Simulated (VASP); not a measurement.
# TiOs (P1) in VASP: notebook

The runs below take TiOs through single point, with r2SCAN.

Program: VASP 6.6.1. These are calculated values, not measurements. Logs are shortened: lines on timing, memory, paths and dates and some standing lists are left out, and cuts for length are marked.

## 1. Starting point

The typed cell holds 4 atoms: a = 6.160 Å, b = 3.080 Å, c = 3.080 Å, α = 90.00°, β = 90.00°, γ = 90.00°.

## 2. Single point, r2SCAN

Contents of POSCAR:

```
TiOs
1.0
    6.1600000000      0.0000000000      0.0000000000
    0.0000000000      3.0800000000      0.0000000000
    0.0000000000      0.0000000000      3.0800000000
Ti Os
2 2
Direct
    0.2385894481      0.4994685065      0.4972448052
    0.7400118506      0.4624798701      0.5273987013
    0.0068133117     -0.0007016234     -0.0010051948
    0.4985712662      0.0102766234     -0.0051957792
```

Contents of INCAR.step1:

```
ALGO = Normal
EDIFF = 1E-4
ENCUT = 520
GGA = PE
ISMEAR = -1
LASPH = True
LCHARG = False
LREAL = False
LWAVE = True
NBANDS = 28
NELM = 100
PREC = Accurate
SIGMA = 0.08
```

Contents of INCAR.step2:

```
ALGO = Normal
EDIFF = 1E-6
ENCUT = 520
ISIF = 2
ISMEAR = -1
ISTART = 1
LASPH = True
LCHARG = True
LELF = True
LMIXTAU = True
LREAL = False
LVHAR = True
LWAVE = False
METAGGA = R2SCAN
NBANDS = 28
NELM = 100
PREC = Accurate
SIGMA = 0.08
```

Contents of KPOINTS:

```
k-points
0
Gamma
  3 6 6
```

Potentials or basis: VASP PAW PBE potentials, release 64 (Ti_sv, Os).

The run is started by

```sh
cat potpaw_PBE.64/Ti_sv/POTCAR potpaw_PBE.64/Os/POTCAR > POTCAR
cp INCAR.step1 INCAR
mpirun -np 1 vasp_std > vasp.out
cp INCAR.step2 INCAR
mpirun -np 1 vasp_std > vasp.out
```

OUTCAR:

```text
EDIFF = 1E-6
   ENCUT = 520
   ISIF = 2
   ISMEAR = -1
   ISTART = 1
   LASPH = True
   LREAL = False
   METAGGA = R2SCAN
   NELM = 100
   PREC = Accurate

 ion  position               nearest neighbor table
   1  0.239  0.499  0.497-   3 2.60   3 2.60   3 2.61   3 2.61   4 2.68   4 2.69   4 2.72   4 2.73

   2  0.740  0.462  0.527-   4 2.49   4 2.62   3 2.62   4 2.67   3 2.72   3 2.75   4 2.78   3 2.84

   3  0.007  0.999  0.999-   1 2.60   1 2.60   1 2.61   1 2.61   2 2.62   2 2.72   2 2.75   2 2.84
                             4 3.03   4 3.13
   4  0.499  0.010  0.995-   2 2.49   2 2.62   2 2.67   1 2.68   1 2.69   1 2.72   1 2.73   2 2.78
                             3 3.03   3 3.13

  LATTYP: Found a simple tetragonal cell.
 ALAT       =     3.0800000000
 C/A-ratio  =     2.0000000000

  Lattice vectors:

 A1 = (   0.0000000000,   3.0800000000,   0.0000000000)
 A2 = (   0.0000000000,   0.0000000000,   3.0800000000)
 A3 = (   6.1600000000,   0.0000000000,   0.0000000000)

Analysis of symmetry for initial positions (statically):
=====================================================================
 Subroutine PRICEL returns:
 Original cell was already a primitive cell.

 Routine SETGRP: Setting up the symmetry group for a
 simple tetragonal supercell.

 Subroutine GETGRP returns: Found  1 space group operations
 (whereof  1 operations were pure point group operations)
 out of a pool of 16 trial point group operations.

The static configuration has the point symmetry C_1 .

Analysis of symmetry for dynamics (positions and initial velocities):
=====================================================================
 Subroutine PRICEL returns:
 Original cell was already a primitive cell.

 Routine SETGRP: Setting up the symmetry group for a
 simple tetragonal supercell.

 Subroutine GETGRP returns: Found  1 space group operations
 (whereof  1 operations were pure point group operations)
 out of a pool of 16 trial point group operations.

The dynamic configuration has the point symmetry C_1 .

 Subroutine INISYM returns: Found  1 space group operations
 (whereof  1 operations are pure point group operations),
 and found     1 'primitive' translations

----------------------------------------------------------------------------------------

                                     Primitive cell

  volume of cell :      58.4362

  direct lattice vectors                    reciprocal lattice vectors
     6.160000000  0.000000000  0.000000000     0.162337662  0.000000000  0.000000000
     0.000000000  3.080000000  0.000000000     0.000000000  0.324675325  0.000000000
     0.000000000  0.000000000  3.080000000     0.000000000  0.000000000  0.324675325

  length of vectors
     6.160000000  3.080000000  3.080000000     0.162337662  0.324675325  0.324675325

  position of ions in fractional coordinates (direct lattice)
     0.238589448  0.499468507  0.497244805
     0.740011851  0.462479870  0.527398701
     0.006813312  0.999298377  0.998994805
     0.498571266  0.010276623  0.994804221

  ion indices of the primitive-cell ions
   primitive index   ion index
                 1           1
                 2           2
                 3           3
                 4           4

----------------------------------------------------------------------------------------

 KPOINTS: k-points

Automatic generation of k-mesh.
 Grid dimensions read from file:
 generate k-points for:    3    6    6

 Generating k-lattice:

  Cartesian coordinates                     Fractional coordinates (reciprocal lattice)
     0.054112554  0.000000000  0.000000000     0.333333333  0.000000000  0.000000000
     0.000000000  0.054112554  0.000000000     0.000000000  0.166666667  0.000000000
     0.000000000  0.000000000  0.054112554     0.000000000  0.000000000  0.166666667

  Length of vectors
     0.054112554  0.054112554  0.054112554

  Shift w.r.t. Gamma in fractional coordinates (k-lattice)
     0.000000000  0.000000000  0.000000000

 Subroutine IBZKPT returns following result:
 ===========================================

 Found     56 irreducible k-points:

 Following reciprocal coordinates:
            Coordinates               Weight
  0.000000  0.000000  0.000000      1.000000
  0.333333  0.000000  0.000000      2.000000
  0.000000  0.166667  0.000000      2.000000
  0.000000  0.000000  0.166667      2.000000
  0.333333  0.166667  0.000000      2.000000
  0.333333  0.000000  0.166667      2.000000
[... 16 lines left out ...]
  0.333333 -0.166667 -0.166667      2.000000
  0.333333  0.166667 -0.166667      2.000000
 [... further k-points ...]
   k-points           NKPTS =     56   k-points in BZ     NKDIM =     56   number of bands    NBANDS=     28
   number of dos      NEDOS =    301   number of ions     NIONS =      4
   total plane-waves  NPLWV =  27648
   dimension x,y,z NGX =    48 NGY =   24 NGZ =   24
   dimension x,y,z NGXF=    96 NGYF=   48 NGZF=   48
   ions per type =               2   2
   NGX,Y,Z   is equivalent  to a cutoff of  12.95, 12.95, 12.95 a.u.
   NGXF,Y,Z  is equivalent  to a cutoff of  25.91, 25.91, 25.91 a.u.
 SYSTEM =  unknown system
   PREC   = accura    normal or accurate (medium, high low for compatibility)
   ISTART =      1    job   : 0-new  1-cont  2-samecut
   ICHARG =      0    charge: 1-file 2-atom 10-const
   ISPIN  =      1    spin polarized calculation?
   LNONCOLLINEAR =      F non collinear calculations
   LSORBIT =      F    spin-orbit coupling
   LASPH  =      T    aspherical Exc in radial PAW
   ENCUT  =  520.0 eV  38.22 Ry    6.18 a.u.  11.45  5.73  5.73*2*pi/ulx,y,z
   NELM   =    100;   NELMIN=  2; NELMDL=  0     # of ELM steps
   EDIFF  = 0.1E-05   stopping-criterion for ELM
   LREAL  =      F    real-space projection
   EDIFFG = 0.1E-04   stopping-criterion for IOM
   NSW    =      0    number of steps for IOM
   IBRION =     -1    ionic relax: 0-MD 1-quasi-New 2-CG
   NFREE  =      0    steps in history (QN), initial steepest desc. (CG)
   ISIF   =      2    stress and relaxation
   ISYM   =      2    0-nonsym 1-usesym 2-fastsym
   POTIM  = 0.5000    time-step for ionic-motion
   TEBEG  =    0.0;   TEEND  =   0.0 temperature during run
   PSTRESS=    0.0 pullay stress
   NELECT =      40.0000    total number of electrons
   NUPDOWN=      -1.0000    fix difference up-down
   EMIN   =  10.00;   EMAX   =-10.00  energy-range for DOS
   EFERMI =   0.00;   METHOD = LEGACY
   ISMEAR =    -1;   SIGMA  =   0.08  broadening in eV -4-tet -1-fermi 0-gaus
   EFERMI_NEDOS =   21; number of points for ismear=-14 and -15
   IALGO  =     38    algorithm
   IMIX   =      4    mixing-type and parameters
     AMIX     =   0.40;   BMIX     =  1.00
     AMIX_MAG =   1.60;   BMIX_MAG =  1.00
  volume/ion in A,a.u.               =      14.61        98.59
  Fermi-wavevector in a.u.,A,eV,Ry     =   1.442782  2.726463 28.322167  2.081621
  Thomas-Fermi vector in A             =   2.561264
   LORBIT       =      0    0 simple, 1 ext, 2 COOP (PROOUT), +10 PAW based schemes
   METAGGA = R2SCAN    functional components
   LHFCALC =     F    Hartree Fock is set to
   AEXX    =    0.0000 exact exchange contribution
   IVDW    =     0    specifies the selected vdW correction
   LEPSILON=     F    determine dielectric tensor
   LRPA    =     F    only Hartree local field effects (RPA)
 non-spin polarized calculation
  energy-cutoff  :      520.00
  volume of cell :       58.44
 maximum number of plane-waves:      1624
 NGX is ok and might be reduce to    48
   NGX = 23   NGY = 11   NGZ = 11

 number of electron      40.0000006 magnetization

 Free energy of the ion-electron system (eV)
  ---------------------------------------------------
  ext. energy  EPLUGINS =         0.00000000
  ---------------------------------------------------
  free energy    TOTEN  =      -135.05703254 eV

  energy without entropy =     -135.04532229  energy(sigma->0) =     -135.05117741

 E-fermi :   9.5044     XC(G=0): -14.2321

 val. band max:        9.4906571136   @ k =   0.0000   0.3333   0.0000
 cond. band min:       9.5046123411   @ k =   0.3333   0.0000   0.0000
 fundamental gap:      0.0139552275
 Fermi energy:         9.5043953074

 k-point     1 :       0.0000    0.0000    0.0000
  band No.  band energies     occupation
      1     -50.0319      2.00000
      2     -49.9713      2.00000
      3     -25.3697      2.00000
      4     -25.1366      2.00000
      5     -25.1286      2.00000
      6     -25.1124      2.00000
[... 20 lines left out ...]
     27      11.5528      0.00000
     28      13.0778      0.00000

 k-point     2 :       0.3333    0.0000    0.0000
  band No.  band energies     occupation
      1     -50.0296      2.00000
      2     -49.9737      2.00000
      3     -25.3102      2.00000
      4     -25.1738      2.00000
      5     -25.1364      2.00000
      6     -25.1284      2.00000
[... 20 lines left out ...]
     27      11.9402      0.00000
     28      12.1572      0.00000

 k-point     3 :       0.0000    0.1667    0.0000
  band No.  band energies     occupation
      1     -50.0259      2.00000
      2     -49.9662      2.00000
      3     -25.3549      2.00000
      4     -25.1922      2.00000
      5     -25.1451      2.00000
      6     -25.1283      2.00000
[... 20 lines left out ...]
     27      12.0558      0.00000
     28      12.1913      0.00000

 k-point     4 :       0.0000    0.0000    0.1667
  band No.  band energies     occupation
      1     -50.0259      2.00000
      2     -49.9662      2.00000
      3     -25.3549      2.00000
      4     -25.1917      2.00000
      5     -25.1433      2.00000
      6     -25.1286      2.00000
[... 578 lines left out ...]
     27      11.7809      0.00000
     28      12.2580      0.00000

 k-point    23 :       0.3333   -0.1667   -0.1667
  band No.  band energies     occupation
      1     -50.0185      2.00000
      2     -49.9628      2.00000
      3     -25.2908      2.00000
      4     -25.1877      2.00000
      5     -25.1858      2.00000
      6     -25.1609      2.00000
[... 20 lines left out ...]
     27      11.8619      0.00000
     28      12.1923      0.00000

 k-point    24 :       0.3333    0.1667   -0.1667
  band No.  band energies     occupation
      1     -50.0185      2.00000
      2     -49.9628      2.00000
      3     -25.2904      2.00000
      4     -25.1952      2.00000
      5     -25.1787      2.00000
      6     -25.1622      2.00000
[... 20 lines left out ...]
     27      11.8211      0.00000
     28      12.3839      0.00000

 [... further k-points ...]
[... 5 lines left out ...]
  --------------------------------------------------------------------------------------
  -------------------------------------------------------------------------------------
  Total        1.0190908      0.9379394      1.0331880      0.1623977     -0.2136704     -0.1268737
  in kB       27.9409603     25.7159879     28.3274703      4.4525444     -5.8583149     -3.4785634
  external PRESSURE =      27.3281395 kB  Pullay stress =       0.0000000 kB

 VOLUME and BASIS-vectors are now :
 -----------------------------------------------------------------------------
  energy-cutoff  :      520.00
  volume of cell :       58.44
      direct lattice vectors                 reciprocal lattice vectors
     6.160000000  0.000000000  0.000000000     0.162337662  0.000000000  0.000000000
     0.000000000  3.080000000  0.000000000     0.000000000  0.324675325  0.000000000
     0.000000000  0.000000000  3.080000000     0.000000000  0.000000000  0.324675325

 POSITION                                       TOTAL-FORCE (eV/Angst)
 -----------------------------------------------------------------------------------
      1.46971      1.53836      1.53151         0.820360      0.074277      0.033687
      4.55847      1.42444      1.62439         0.516606      1.035217     -0.764316
      0.04197      3.07784      3.07690        -1.140239     -0.251646      0.212737
      3.07120      0.03165      3.06400        -0.196727     -0.857848      0.517893
 -----------------------------------------------------------------------------------
    total drift:                                0.000459     -0.000679     -0.000100

  FREE ENERGIE OF THE ION-ELECTRON SYSTEM (eV)
  ---------------------------------------------------
  free  energy   TOTEN  =      -135.0570325370 eV

  energy  without entropy=     -135.0453222912  energy(sigma->0) =     -135.05117741
```

Wall time 2 min (1 thread of Intel Xeon 6975P-C (Granite Rapids), shared host); peak memory 0.22 GiB.

What came out:

```
Free energy            : -135.0570 eV
Pressure               : 2.7 GPa
Largest force          : 1.387 eV/Å
Band gap on the k mesh : none (metal or under the smearing width)
```

Forces in eV/Å, atoms in the order of the input:
```
Ti   0.820  0.074  0.034
Ti   0.517  1.035 -0.764
Os  -1.140 -0.252  0.213
Os  -0.197 -0.858  0.518
```

Levels at points of the mesh, in eV from the Fermi level:
| k point | band 18 | band 19 | band 20 | band 21 | band 22 | band 23 |
| --- | --- | --- | --- | --- | --- | --- |
| (0.00, 0.00, 0.00) | -1.57 | -1.56 | -0.67 | -0.53 | 0.64 | 0.72 |
| (0.00, 0.50, 0.00) | -0.67 | -0.62 | 0.35 | 0.59 | 0.72 | 0.90 |
| (0.00, 0.00, 0.50) | -0.64 | -0.61 | 0.44 | 0.58 | 0.72 | 0.88 |
| (0.00, 0.50, 0.50) | -1.75 | 0.57 | 0.65 | 1.17 | 1.22 | 1.35 |

Caveat: the PAW data sets were made with another functional, which shifts forces and pressure a little. Spin-orbit coupling is left out, which matters for the levels of Os.

## 3. Single point, r2SCAN

Contents of POSCAR:

```
TiOs
1.0
    6.1600000000      0.0000000000      0.0000000000
    0.0000000000      3.0800000000      0.0000000000
    0.0000000000      0.0000000000      3.0800000000
Ti Os
2 2
Direct
    0.2405134740      0.5005237013      0.4964724026
    0.7394107143      0.4624646104      0.5273405844
    0.0075849026     -0.0022129870     -0.0005194805
    0.4974667208      0.0115259740     -0.0054724026
```

Contents of INCAR.step1:

```
SYSTEM = TiOs
PREC = Accurate ; ENCUT = 520
ISMEAR = -1 ; SIGMA = 0.08
LREAL = .FALSE. ; LASPH = .TRUE.
NELM = 100 ; NBANDS = 28
GGA = PE ; ALGO = Normal
EDIFF = 1E-4 ; LWAVE = .TRUE.
LCHARG = .FALSE.
```

Contents of INCAR.step2:

```
SYSTEM = TiOs
PREC = Accurate ; ENCUT = 520
EDIFF = 1E-6 ; ISMEAR = -1
SIGMA = 0.08 ; LREAL = .FALSE.
LASPH = .TRUE. ; NELM = 100
ALGO = Normal ; ISIF = 2
LWAVE = .FALSE. ; LCHARG = .FALSE.
METAGGA = R2SCAN ; LMIXTAU = .TRUE.
NBANDS = 28 ; ISTART = 1
```

Contents of KPOINTS:

```
regular mesh
0
G
  3 6 6
  0 0 0
```

Potentials or basis: VASP PAW PBE potentials, release 64 (Ti_sv, Os).

The run is started by

```sh
cat potpaw_PBE.64/Ti_sv/POTCAR potpaw_PBE.64/Os/POTCAR > POTCAR
cp INCAR.step1 INCAR
mpirun -np 1 vasp_std > vasp.out
cp INCAR.step2 INCAR
mpirun -np 1 vasp_std > vasp.out
```

Wall time 1.7 min (1 thread of Intel Xeon 6975P-C (Granite Rapids), shared host); peak memory 0.22 GiB.

Results (log left out):

| Item | Value |
| --- | --- |
| Free energy | -135.0557 eV |
| Pressure | 2.7 GPa |
| Largest force | 1.453 eV/Å |
| Band gap on the k mesh | none (metal or under the smearing width) |

Forces in eV/Å, atoms in the order of the input:
```
Ti   0.549  0.042  0.057
Ti   0.699  1.026 -0.754
Os  -1.207 -0.162  0.173
Os  -0.041 -0.905  0.523
```

Stress tensor (GPa, compression positive):
```
 2.86  0.40 -0.34
 0.40  2.51 -0.59
-0.34 -0.59  2.78
```

Levels at points of the mesh, in eV from the Fermi level:
```
           k point  band 16  band 17  band 18  band 19  band 20  band 21  band 22  band 23  band 24  band 25
(0.00, 0.00, 0.00)    -2.10    -1.70    -1.57    -1.56    -0.68    -0.52     0.64     0.71     1.84     1.95
(0.00, 0.50, 0.00)    -2.17    -2.04    -0.69    -0.61     0.33     0.61     0.71     0.89     1.25     1.28
(0.00, 0.00, 0.50)    -2.23    -2.05    -0.64    -0.63     0.43     0.60     0.70     0.87     1.22     1.29
(0.00, 0.50, 0.50)    -1.80    -1.78    -1.75     0.57     0.65     1.17     1.22     1.35     1.36     2.26
```

Caveat: the PAW data sets were made with another functional, which shifts forces and pressure a little. The run has no spin-orbit coupling, so splittings on Os are missing.
